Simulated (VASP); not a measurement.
# VSe2 (P4/mmm) in VASP: single point with PBE

Aim: the single point of VSe2 with PBE.

Program: VASP 6.6.1. These are calculated values, not measurements. Logs are shortened: lines on timing, memory, paths and dates and some standing lists are left out, and cuts for length are marked.

### Step 1. Starting point

Symmetry: P4/mmm, No. 123, tetragonal system. The conventional cell has a = 4.236 Å, b = 4.236 Å, c = 3.425 Å, α = 90.00°, β = 90.00°, γ = 90.00°. Around V (site symmetry 4/mmm) lie 8 Se at 2.72 Å. Se (site symmetry mmm) is surrounded by 4 V at 2.72 Å and 4 Se at 3.00 Å.

The cell was built by a generator and needn't be a form met in nature.

### Step 2. Single point, PBE, collinear spin, typed start

INCAR

```
SYSTEM = VSe2
PREC = Accurate ; ENCUT = 520
EDIFF = 1E-7 ; ISMEAR = 0
SIGMA = 0.1 ; LREAL = .False.
LASPH = .True. ; NELM = 150
ALGO = Normal ; ISIF = 2
LWAVE = .False. ; LCHARG = .False.
ISPIN = 2 ; MAGMOM = 2.37 0 0
LORBIT = 11 ; LMAXMIX = 4
GGA = PE ; NBANDS = 24
```

KPOINTS

```
Automatic mesh
0
Gamma
  4 4 6
  0 0 0
```

POSCAR

```
VSe2
1.0
    4.2364963022      0.0000000000      0.0000000000
    0.0000000000      4.2364963022      0.0000000000
    0.0000000000      0.0000000000      3.4248144802
V Se
1 2
Direct
    0.5000000000      0.5000000000      0.5000000000
    0.0000000000      0.5000000000      0.0000000000
    0.5000000000      0.0000000000      0.0000000000
```

Potentials or basis: VASP PAW PBE potentials, release 64 (V_sv, Se).

The run is started by

```console
$ cat potpaw_PBE.64/V_sv/POTCAR potpaw_PBE.64/Se/POTCAR > POTCAR
$ mpirun -np 1 vasp_std > vasp.out
```

OUTCAR:

```text
SYSTEM = VSe2
   PREC = Accurate
   ENCUT = 520
   EDIFF = 1E-7
   ISMEAR = 0
   LREAL = .False.
   LASPH = .True.
   NELM = 150
   ISIF = 2
   ISPIN = 2
   LORBIT = 11
   GGA = PE

 ion  position               nearest neighbor table
   1  0.500  0.500  0.500-   2 2.72   3 2.72   2 2.72   3 2.72   3 2.72   3 2.72   2 2.72   2 2.72

   2  0.000  0.500  0.000-   1 2.72   1 2.72   1 2.72   1 2.72
   3  0.500  0.000  0.000-   1 2.72   1 2.72   1 2.72   1 2.72

  LATTYP: Found a simple tetragonal cell.
 ALAT       =     4.2364963022
 C/A-ratio  =     0.8084072866

  Lattice vectors:

 A1 = (   4.2364963022,   0.0000000000,   0.0000000000)
 A2 = (   0.0000000000,   4.2364963022,   0.0000000000)
 A3 = (   0.0000000000,   0.0000000000,   3.4248144802)

Analysis of symmetry for initial positions (statically):
=====================================================================
 Subroutine PRICEL returns:
 Original cell was already a primitive cell.

 Routine SETGRP: Setting up the symmetry group for a
 simple tetragonal supercell.

 Subroutine GETGRP returns: Found 16 space group operations
 (whereof 16 operations were pure point group operations)
 out of a pool of 16 trial point group operations.

The static configuration has the point symmetry D_4h.

Analysis of symmetry for dynamics (positions and initial velocities):
=====================================================================
 Subroutine PRICEL returns:
 Original cell was already a primitive cell.

 Routine SETGRP: Setting up the symmetry group for a
 simple tetragonal supercell.

 Subroutine GETGRP returns: Found 16 space group operations
 (whereof 16 operations were pure point group operations)
 out of a pool of 16 trial point group operations.

The dynamic configuration has the point symmetry D_4h.

Analysis of structural, dynamic, and magnetic symmetry:
=====================================================================
 Subroutine PRICEL returns:
 Original cell was already a primitive cell.

 Routine SETGRP: Setting up the symmetry group for a
 simple tetragonal supercell.

 Subroutine GETGRP returns: Found 16 space group operations
 (whereof 16 operations were pure point group operations)
 out of a pool of 16 trial point group operations.

The overall configuration has the point symmetry D_4h.

 Subroutine INISYM returns: Found 16 space group operations
 (whereof 16 operations are pure point group operations),
 and found     1 'primitive' translations

----------------------------------------------------------------------------------------

                                     Primitive cell

  volume of cell :      61.4682

  direct lattice vectors                    reciprocal lattice vectors
     4.236496302  0.000000000  0.000000000     0.236044110  0.000000000  0.000000000
     0.000000000  4.236496302  0.000000000     0.000000000  0.236044110  0.000000000
     0.000000000  0.000000000  3.424814480     0.000000000  0.000000000  0.291986619

  length of vectors
     4.236496302  4.236496302  3.424814480     0.236044110  0.236044110  0.291986619

  position of ions in fractional coordinates (direct lattice)
     0.500000000  0.500000000  0.500000000
     0.000000000  0.500000000  0.000000000
     0.500000000  0.000000000  0.000000000

  ion indices of the primitive-cell ions
   primitive index   ion index
                 1           1
                 2           2
                 3           3

----------------------------------------------------------------------------------------

 KPOINTS: Automatic mesh

Automatic generation of k-mesh.
 Grid dimensions read from file:
 generate k-points for:    4    4    6

 Generating k-lattice:

  Cartesian coordinates                     Fractional coordinates (reciprocal lattice)
     0.059011028  0.000000000  0.000000000     0.250000000  0.000000000  0.000000000
     0.000000000  0.059011028  0.000000000     0.000000000  0.250000000  0.000000000
     0.000000000  0.000000000  0.048664436     0.000000000  0.000000000  0.166666667

  Length of vectors
     0.059011028  0.059011028  0.048664436

  Shift w.r.t. Gamma in fractional coordinates (k-lattice)
     0.000000000  0.000000000  0.000000000

 Subroutine IBZKPT returns following result:
 ===========================================

 Found     24 irreducible k-points:

 Following reciprocal coordinates:
            Coordinates               Weight
  0.000000  0.000000  0.000000      1.000000
  0.250000  0.000000  0.000000      4.000000
  0.500000  0.000000  0.000000      2.000000
  0.250000  0.250000  0.000000      4.000000
  0.500000  0.250000  0.000000      4.000000
  0.500000  0.500000  0.000000      1.000000
[... 16 lines left out ...]
  0.500000  0.250000  0.500000      4.000000
  0.500000  0.500000  0.500000      1.000000
   k-points           NKPTS =     24   k-points in BZ     NKDIM =     24   number of bands    NBANDS=     24
   number of dos      NEDOS =    301   number of ions     NIONS =      3
   total plane-waves  NPLWV =  28672
   dimension x,y,z NGX =    32 NGY =   32 NGZ =   28
   dimension x,y,z NGXF=    64 NGYF=   64 NGZF=   56
   ions per type =               1   2
   NGX,Y,Z   is equivalent  to a cutoff of  12.56, 12.56, 13.59 a.u.
   NGXF,Y,Z  is equivalent  to a cutoff of  25.11, 25.11, 27.18 a.u.
 SYSTEM =  VSe2
   PREC   = accura    normal or accurate (medium, high low for compatibility)
   ISTART =      0    job   : 0-new  1-cont  2-samecut
   ICHARG =      2    charge: 1-file 2-atom 10-const
   ISPIN  =      2    spin polarized calculation?
   LNONCOLLINEAR =      F non collinear calculations
   LSORBIT =      F    spin-orbit coupling
   LASPH  =      T    aspherical Exc in radial PAW
   ENCUT  =  520.0 eV  38.22 Ry    6.18 a.u.   7.88  7.88  6.37*2*pi/ulx,y,z
   NELM   =    150;   NELMIN=  2; NELMDL= -5     # of ELM steps
   EDIFF  = 0.1E-06   stopping-criterion for ELM
   LREAL  =      F    real-space projection
   EDIFFG = 0.1E-05   stopping-criterion for IOM
   NSW    =      0    number of steps for IOM
   IBRION =     -1    ionic relax: 0-MD 1-quasi-New 2-CG
   NFREE  =      0    steps in history (QN), initial steepest desc. (CG)
   ISIF   =      2    stress and relaxation
   ISYM   =      2    0-nonsym 1-usesym 2-fastsym
   POTIM  = 0.5000    time-step for ionic-motion
   TEBEG  =    0.0;   TEEND  =   0.0 temperature during run
   PSTRESS=    0.0 pullay stress
   NELECT =      25.0000    total number of electrons
   NUPDOWN=      -1.0000    fix difference up-down
   EMIN   =  10.00;   EMAX   =-10.00  energy-range for DOS
   EFERMI =   0.00;   METHOD = LEGACY
   ISMEAR =     0;   SIGMA  =   0.10  broadening in eV -4-tet -1-fermi 0-gaus
   EFERMI_NEDOS =   21; number of points for ismear=-14 and -15
   IALGO  =     38    algorithm
   IMIX   =      4    mixing-type and parameters
     AMIX     =   0.40;   BMIX     =  1.00
     AMIX_MAG =   1.60;   BMIX_MAG =  1.00
  volume/ion in A,a.u.               =      20.49       138.27
  Fermi-wavevector in a.u.,A,eV,Ry     =   1.212936  2.292117 20.017082  1.471214
  Thomas-Fermi vector in A             =   2.348404
   LORBIT       =     11    0 simple, 1 ext, 2 COOP (PROOUT), +10 PAW based schemes
   GGA     = PE    functional components
   LHFCALC =     F    Hartree Fock is set to
   AEXX    =    0.0000 exact exchange contribution
   IVDW    =     0    specifies the selected vdW correction
   LEPSILON=     F    determine dielectric tensor
   LRPA    =     F    only Hartree local field effects (RPA)
 spin polarized calculation
 Gauss-broadening in eV      SIGMA  =   0.10
  energy-cutoff  :      520.00
  volume of cell :       61.47
 maximum number of plane-waves:      1670
 NGX is ok and might be reduce to    32
   NGX = 15   NGY = 15   NGZ = 13

 number of electron      25.0000008 magnetization       2.4326695

 Free energy of the ion-electron system (eV)
  ---------------------------------------------------
  ext. energy  EPLUGINS =         0.00000000
  ---------------------------------------------------
  free energy    TOTEN  =       -16.22704753 eV

  energy without entropy =      -16.20954582  energy(sigma->0) =      -16.21829668

 E-fermi :   5.8020     XC(G=0): -10.2869

 val. band max:        5.7777291745   @ k =   0.2500   0.0000   0.1667
 cond. band min:       5.8226505280   @ k =   0.5000   0.2500   0.1667
 fundamental gap:      0.0449213535
 Fermi energy:         5.8019994528

 spin component 1

 k-point     1 :       0.0000    0.0000    0.0000
  band No.  band energies     occupation
      1     -59.4200      1.00000
      2     -33.3036      1.00000
      3     -33.2852      1.00000
      4     -33.2852      1.00000
      5      -9.5137      1.00000
      6      -6.2927      1.00000
[... 16 lines left out ...]
     23      16.7250      0.00000
     24      16.7250      0.00000

 k-point     2 :       0.2500    0.0000    0.0000
  band No.  band energies     occupation
      1     -59.4199      1.00000
      2     -33.3033      1.00000
      3     -33.2873      1.00000
      4     -33.2850      1.00000
      5      -9.1300      1.00000
      6      -6.8631      1.00000
[... 16 lines left out ...]
     23      16.8122      0.00000
     24      17.3349      0.00000

 k-point     3 :       0.5000    0.0000    0.0000
  band No.  band energies     occupation
      1     -59.4199      1.00000
      2     -33.3030      1.00000
      3     -33.2893      1.00000
      4     -33.2849      1.00000
      5      -8.2195      1.00000
      6      -7.9608      1.00000
[... 16 lines left out ...]
     23      17.4589      0.00000
     24      18.1323      0.00000
[... 514 lines left out ...]
 k-point    23 :       0.5000    0.2500    0.5000
  band No.  band energies     occupation
      1     -59.4171      1.00000
      2     -33.3464      1.00000
      3     -33.2838      1.00000
      4     -33.2818      1.00000
      5      -7.3376      1.00000
      6      -7.2891      1.00000
[... 16 lines left out ...]
     23      16.8414      0.00000
     24      18.2051      0.00000

 k-point    24 :       0.5000    0.5000    0.5000
  band No.  band energies     occupation
      1     -59.4170      1.00000
      2     -33.3460      1.00000
      3     -33.2837      1.00000
      4     -33.2837      1.00000
      5      -7.2242      1.00000
      6      -7.2242      1.00000
[... 16 lines left out ...]
     23      18.4743      0.00000
     24      18.4743      0.00000
 Fermi energy:         5.8019994528

 spin component 2

 k-point     1 :       0.0000    0.0000    0.0000
  band No.  band energies     occupation
      1     -57.2098      1.00000
      2     -31.1575      1.00000
      3     -31.0721      1.00000
      4     -31.0721      1.00000
      5      -9.4931      1.00000
      6      -6.3334      1.00000
[... 16 lines left out ...]
     23      17.6030      0.00000
     24      17.6030      0.00000

 k-point     2 :       0.2500    0.0000    0.0000
  band No.  band energies     occupation
      1     -57.2097      1.00000
      2     -31.1571      1.00000
      3     -31.0748      1.00000
      4     -31.0720      1.00000
      5      -9.1157      1.00000
      6      -6.8962      1.00000
[... 16 lines left out ...]
     23      17.2156      0.00000
     24      18.2366      0.00000

 k-point     3 :       0.5000    0.0000    0.0000
  band No.  band energies     occupation
      1     -57.2097      1.00000
      2     -31.1567      1.00000
      3     -31.0774      1.00000
      4     -31.0719      1.00000
      5      -8.2104      1.00000
      6      -7.9849      1.00000
[... 16 lines left out ...]
     23      18.1596      0.00000
     24      18.2302      0.00000
[... 514 lines left out ...]
 k-point    23 :       0.5000    0.2500    0.5000
  band No.  band energies     occupation
      1     -57.2067      1.00000
      2     -31.2041      1.00000
      3     -31.0706      1.00000
      4     -31.0681      1.00000
      5      -7.3688      1.00000
      6      -7.3234      1.00000
[... 16 lines left out ...]
     23      16.9285      0.00000
     24      18.2000      0.00000

 k-point    24 :       0.5000    0.5000    0.5000
  band No.  band energies     occupation
      1     -57.2067      1.00000
      2     -31.2036      1.00000
      3     -31.0705      1.00000
      4     -31.0705      1.00000
      5      -7.2583      1.00000
      6      -7.2583      1.00000
[... 16 lines left out ...]
     23      19.2612      0.00000
     24      19.2612      0.00000

------------------------ aborting loop because EDIFF is reached ----------------------------------------

  FORCE on cell =-STRESS in cart. coord.  units (eV):
  Direction    XX          YY          ZZ          XY          YZ          ZX
  --------------------------------------------------------------------------------------
  -------------------------------------------------------------------------------------
  Total        0.1512184      0.1512184     -0.1128011      0.0000000      0.0000000      0.0000000
  in kB        3.9415281      3.9415281     -2.9401759      0.0000000      0.0000000      0.0000000
  external PRESSURE =       1.6476268 kB  Pullay stress =       0.0000000 kB

 VOLUME and BASIS-vectors are now :
 -----------------------------------------------------------------------------
  energy-cutoff  :      520.00
  volume of cell :       61.47
      direct lattice vectors                 reciprocal lattice vectors
     4.236496302  0.000000000  0.000000000     0.236044110  0.000000000  0.000000000
     0.000000000  4.236496302  0.000000000     0.000000000  0.236044110  0.000000000
     0.000000000  0.000000000  3.424814480     0.000000000  0.000000000  0.291986619

 POSITION                                       TOTAL-FORCE (eV/Angst)
 -----------------------------------------------------------------------------------
      2.11825      2.11825      1.71241         0.000000      0.000000      0.000000
      0.00000      2.11825      0.00000         0.000000      0.000000      0.000000
      2.11825      0.00000      0.00000         0.000000      0.000000      0.000000
 -----------------------------------------------------------------------------------
    total drift:                                0.000000      0.000000     -0.000000

  FREE ENERGIE OF THE ION-ELECTRON SYSTEM (eV)
  ---------------------------------------------------
  free  energy   TOTEN  =       -16.2270475309 eV

  energy  without entropy=      -16.2095458247  energy(sigma->0) =      -16.21829668

 total charge

# of ion       s       p       d       tot
------------------------------------------
    1        2.166   6.099   3.071  11.336
    2        1.494   2.253   0.044   3.791
    3        1.494   2.253   0.044   3.791
--------------------------------------------------
tot          5.154  10.605   3.159  18.918

 magnetization (x)

# of ion       s       p       d       tot
------------------------------------------
    1        0.027   0.014   2.193   2.235
    2        0.001  -0.063   0.010  -0.052
    3        0.001  -0.063   0.010  -0.052
--------------------------------------------------
tot          0.028  -0.112   2.214   2.130
```

Run time: 2 min. Hardware: 1 thread of AMD EPYC 7R43 (Zen 3), shared host; peak memory 0.18 GiB.

What came out:

| Item | Value |
| --- | --- |
| Free energy | -16.2270 eV |
| Pressure | 0.2 GPa |
| Band gap on the k mesh | none (metal or under the smearing width) |
| Net moment | 2.43 μB per cell |
| Site moments | V +2.23; Se -0.05 μB |
| Valence electrons inside the program's atomic spheres | V 11.34; Se 3.79 |

Caveat: the k mesh is coarse (spacing up to 0.37 Å⁻¹), so the values aren't converged. With open d or f shells a metallic result of PBE can be an artefact of self-interaction; +U or a hybrid may open a gap.
